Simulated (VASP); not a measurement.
# CdPbS2 (P4/mmm) in VASP: a series of runs, part 2 of 4

VASP 6.6.1. Earlier steps stand in the parts before.

### 3 Single point, PBEsol (strained)

The input, INCAR:

```
PREC     = Accurate       # precision mode
ENCUT    = 520            # plane-wave cutoff, eV
EDIFF    = 1E-7           # SCF threshold, eV
ISMEAR   = 0              # smearing method
SIGMA    = 0.1            # smearing width, eV
LREAL    = False          # projectors in reciprocal space
LASPH    = True           # aspherical terms in the spheres
NELM     = 80             # most SCF steps
ALGO     = Normal         # electronic algorithm
ISIF     = 2              # what is computed and relaxed
LWAVE    = False          # write WAVECAR
LCHARG   = False          # write CHGCAR
GGA      = PS             # functional
NBANDS   = 27             # bands
```

The input, KPOINTS:

```
regular mesh
0
Gamma
  10 10 8
```

The input, POSCAR:

```
CdPbS2
1.0
    3.9149065324      0.0000000000      0.0000000000
    0.0000000000      3.9149065324      0.0000000000
    0.0000000000      0.0000000000      6.0657220721
Cd Pb S
1 1 2
Direct
    0.0000000000      0.0000000000      0.0000000000
    0.5000000000      0.5000000000      0.5000000000
    0.0000000000      0.0000000000      0.5000000000
    0.5000000000      0.5000000000      0.0000000000
```

Potentials or basis: VASP PAW PBE potentials, release 64 (Cd, Pb_d, S).

Launch:

```
cat potpaw_PBE.64/Cd/POTCAR potpaw_PBE.64/Pb_d/POTCAR potpaw_PBE.64/S/POTCAR > POTCAR
mpirun -np 1 vasp_std > vasp.out
```

OUTCAR:

```text
PREC = Accurate
   ENCUT = 520
   EDIFF = 1E-7
   ISMEAR = 0
   LREAL = False
   LASPH = True
   NELM = 80
   ISIF = 2
   GGA = PS

 ion  position               nearest neighbor table
   1  0.000  0.000  0.000-   4 2.77   4 2.77   4 2.77   4 2.77   3 3.03   3 3.03
   2  0.500  0.500  0.500-   3 2.77   3 2.77   3 2.77   3 2.77   4 3.03   4 3.03
   3  0.000  0.000  0.500-   2 2.77   2 2.77   2 2.77   2 2.77   1 3.03   1 3.03
   4  0.500  0.500  0.000-   1 2.77   1 2.77   1 2.77   1 2.77   2 3.03   2 3.03

  LATTYP: Found a simple tetragonal cell.
 ALAT       =     3.9149065324
 C/A-ratio  =     1.5493912874

  Lattice vectors:

 A1 = (   3.9149065324,   0.0000000000,   0.0000000000)
 A2 = (   0.0000000000,   3.9149065324,   0.0000000000)
 A3 = (   0.0000000000,   0.0000000000,   6.0657220721)

Analysis of symmetry for initial positions (statically):
=====================================================================
 Subroutine PRICEL returns:
 Original cell was already a primitive cell.

 Routine SETGRP: Setting up the symmetry group for a
 simple tetragonal supercell.

 Subroutine GETGRP returns: Found 16 space group operations
 (whereof 16 operations were pure point group operations)
 out of a pool of 16 trial point group operations.

The static configuration has the point symmetry D_4h.

Analysis of symmetry for dynamics (positions and initial velocities):
=====================================================================
 Subroutine PRICEL returns:
 Original cell was already a primitive cell.

 Routine SETGRP: Setting up the symmetry group for a
 simple tetragonal supercell.

 Subroutine GETGRP returns: Found 16 space group operations
 (whereof 16 operations were pure point group operations)
 out of a pool of 16 trial point group operations.

The dynamic configuration has the point symmetry D_4h.

 Subroutine INISYM returns: Found 16 space group operations
 (whereof 16 operations are pure point group operations),
 and found     1 'primitive' translations

----------------------------------------------------------------------------------------

                                     Primitive cell

  volume of cell :      92.9662

  direct lattice vectors                    reciprocal lattice vectors
     3.914906532  0.000000000  0.000000000     0.255433940  0.000000000  0.000000000
     0.000000000  3.914906532  0.000000000     0.000000000  0.255433940  0.000000000
     0.000000000  0.000000000  6.065722072     0.000000000  0.000000000  0.164860834

  length of vectors
     3.914906532  3.914906532  6.065722072     0.255433940  0.255433940  0.164860834

  position of ions in fractional coordinates (direct lattice)
     0.000000000  0.000000000  0.000000000
     0.500000000  0.500000000  0.500000000
     0.000000000  0.000000000  0.500000000
     0.500000000  0.500000000  0.000000000

  ion indices of the primitive-cell ions
   primitive index   ion index
                 1           1
                 2           2
                 3           3
                 4           4

----------------------------------------------------------------------------------------

 KPOINTS: regular mesh

Automatic generation of k-mesh.
 Grid dimensions read from file:
 generate k-points for:   10   10    8

 Generating k-lattice:

  Cartesian coordinates                     Fractional coordinates (reciprocal lattice)
     0.025543394  0.000000000  0.000000000     0.100000000  0.000000000  0.000000000
     0.000000000  0.025543394  0.000000000     0.000000000  0.100000000  0.000000000
     0.000000000  0.000000000  0.020607604     0.000000000  0.000000000  0.125000000

  Length of vectors
     0.025543394  0.025543394  0.020607604

  Shift w.r.t. Gamma in fractional coordinates (k-lattice)
     0.000000000  0.000000000  0.000000000

 Subroutine IBZKPT returns following result:
 ===========================================

 Found    105 irreducible k-points:

 Following reciprocal coordinates:
            Coordinates               Weight
  0.000000  0.000000  0.000000      1.000000
  0.100000  0.000000  0.000000      4.000000
  0.200000  0.000000  0.000000      4.000000
  0.300000  0.000000  0.000000      4.000000
  0.400000  0.000000  0.000000      4.000000
  0.500000  0.000000  0.000000      2.000000
[... 16 lines left out ...]
  0.100000  0.000000  0.125000      8.000000
  0.200000  0.000000  0.125000      8.000000
 [... further k-points ...]
   k-points           NKPTS =    105   k-points in BZ     NKDIM =    105   number of bands    NBANDS=     27
   number of dos      NEDOS =    301   number of ions     NIONS =      4
   total plane-waves  NPLWV =  43200
   dimension x,y,z NGX =    30 NGY =   30 NGZ =   48
   dimension x,y,z NGXF=    60 NGYF=   60 NGZF=   96
   ions per type =               1   1   2
   NGX,Y,Z   is equivalent  to a cutoff of  12.74, 12.74, 13.16 a.u.
   NGXF,Y,Z  is equivalent  to a cutoff of  25.48, 25.48, 26.31 a.u.
 SYSTEM =  unknown system
   PREC   = accura    normal or accurate (medium, high low for compatibility)
   ISTART =      0    job   : 0-new  1-cont  2-samecut
   ICHARG =      2    charge: 1-file 2-atom 10-const
   ISPIN  =      1    spin polarized calculation?
   LNONCOLLINEAR =      F non collinear calculations
   LSORBIT =      F    spin-orbit coupling
   LASPH  =      T    aspherical Exc in radial PAW
   ENCUT  =  520.0 eV  38.22 Ry    6.18 a.u.   7.28  7.28 11.28*2*pi/ulx,y,z
   NELM   =     80;   NELMIN=  2; NELMDL= -5     # of ELM steps
   EDIFF  = 0.1E-06   stopping-criterion for ELM
   LREAL  =      F    real-space projection
   EDIFFG = 0.1E-05   stopping-criterion for IOM
   NSW    =      0    number of steps for IOM
   IBRION =     -1    ionic relax: 0-MD 1-quasi-New 2-CG
   NFREE  =      0    steps in history (QN), initial steepest desc. (CG)
   ISIF   =      2    stress and relaxation
   ISYM   =      2    0-nonsym 1-usesym 2-fastsym
   POTIM  = 0.5000    time-step for ionic-motion
   TEBEG  =    0.0;   TEEND  =   0.0 temperature during run
   PSTRESS=    0.0 pullay stress
   NELECT =      38.0000    total number of electrons
   NUPDOWN=      -1.0000    fix difference up-down
   EMIN   =  10.00;   EMAX   =-10.00  energy-range for DOS
   EFERMI =   0.00;   METHOD = LEGACY
   ISMEAR =     0;   SIGMA  =   0.10  broadening in eV -4-tet -1-fermi 0-gaus
   EFERMI_NEDOS =   21; number of points for ismear=-14 and -15
   IALGO  =     38    algorithm
   IMIX   =      4    mixing-type and parameters
     AMIX     =   0.40;   BMIX     =  1.00
     AMIX_MAG =   1.60;   BMIX_MAG =  1.00
  volume/ion in A,a.u.               =      23.24       156.84
  Fermi-wavevector in a.u.,A,eV,Ry     =   1.214957  2.295936 20.083841  1.476121
  Thomas-Fermi vector in A             =   2.350360
   LORBIT       =      0    0 simple, 1 ext, 2 COOP (PROOUT), +10 PAW based schemes
   GGA     = PS    functional components
   LHFCALC =     F    Hartree Fock is set to
   AEXX    =    0.0000 exact exchange contribution
   IVDW    =     0    specifies the selected vdW correction
   LEPSILON=     F    determine dielectric tensor
   LRPA    =     F    only Hartree local field effects (RPA)
 non-spin polarized calculation
 Gauss-broadening in eV      SIGMA  =   0.10
  energy-cutoff  :      520.00
  volume of cell :       92.97
 maximum number of plane-waves:      2540
 NGX is ok and might be reduce to    30
   NGX = 15   NGY = 15   NGZ = 23

 number of electron      38.0000001 magnetization

 Free energy of the ion-electron system (eV)
  ---------------------------------------------------
  ext. energy  EPLUGINS =         0.00000000
  ---------------------------------------------------
  free energy    TOTEN  =       -15.67467471 eV

  energy without entropy =      -15.67159430  energy(sigma->0) =      -15.67313450

 E-fermi :   4.7917     XC(G=0): -10.2026

 val. band max:        4.7583351609   @ k =   0.5000   0.1000   0.5000
 cond. band min:       4.8159717528   @ k =   0.1000   0.0000   0.1250
 fundamental gap:      0.0576365919
 Fermi energy:         4.7917496288

 k-point     1 :       0.0000    0.0000    0.0000
  band No.  band energies     occupation
      1     -11.9203      2.00000
      2     -11.7775      2.00000
      3     -11.7129      2.00000
      4     -11.7081      2.00000
      5     -11.7081      2.00000
      6      -9.0293      2.00000
[... 19 lines left out ...]
     26      12.1962      0.00000
     27      12.4019      0.00000
[... 667 lines left out ...]
      5     -11.7067      2.00000
      6      -8.7479      2.00000
[... 19 lines left out ...]
     26      12.1328      0.00000
     27      12.2342      0.00000

 [... further k-points ...]
[... 5 lines left out ...]
  --------------------------------------------------------------------------------------
  -------------------------------------------------------------------------------------
  Total        1.5723276      1.5723276     -3.2227291      0.0000000      0.0000000      0.0000000
  in kB       27.0974440     27.0974440    -55.5404094      0.0000000      0.0000000      0.0000000
  external PRESSURE =      -0.4485071 kB  Pullay stress =       0.0000000 kB

 VOLUME and BASIS-vectors are now :
 -----------------------------------------------------------------------------
  energy-cutoff  :      520.00
  volume of cell :       92.97
      direct lattice vectors                 reciprocal lattice vectors
     3.914906532  0.000000000  0.000000000     0.255433940  0.000000000  0.000000000
     0.000000000  3.914906532  0.000000000     0.000000000  0.255433940  0.000000000
     0.000000000  0.000000000  6.065722072     0.000000000  0.000000000  0.164860834

 POSITION                                       TOTAL-FORCE (eV/Angst)
 -----------------------------------------------------------------------------------
      0.00000      0.00000      0.00000         0.000000      0.000000      0.000000
      1.95745      1.95745      3.03286         0.000000      0.000000      0.000000
      0.00000      0.00000      3.03286         0.000000      0.000000      0.000000
      1.95745      1.95745      0.00000         0.000000      0.000000      0.000000
 -----------------------------------------------------------------------------------
    total drift:                                0.000000      0.000000      0.000000

  FREE ENERGIE OF THE ION-ELECTRON SYSTEM (eV)
  ---------------------------------------------------
  free  energy   TOTEN  =       -15.6746747071 eV

  energy  without entropy=      -15.6715942960  energy(sigma->0) =      -15.67313450
```

It took 98 s on 1 thread of Intel Xeon 6975P-C (Granite Rapids), shared host; peak memory 0.39 GiB.

Results:

```yaml
Free_energy: -15.6747 eV
Pressure: 0.0 GPa
Band_gap_on_the_k_mesh: zero (bands 19 and 20 overlap by 1.88 eV)
```

Caveat: the cell differs from its parent crystal (strained); the stress differs along the axes, from -6 to 3 GPa; the PAW data sets were made with another functional, which shifts forces and pressure a little; spin-orbit coupling is left out, which moves the levels of the heavy elements.

[end of part 2 of 4]

The gap in the log of VASP goes by the Fermi energy; the results here count the filled bands.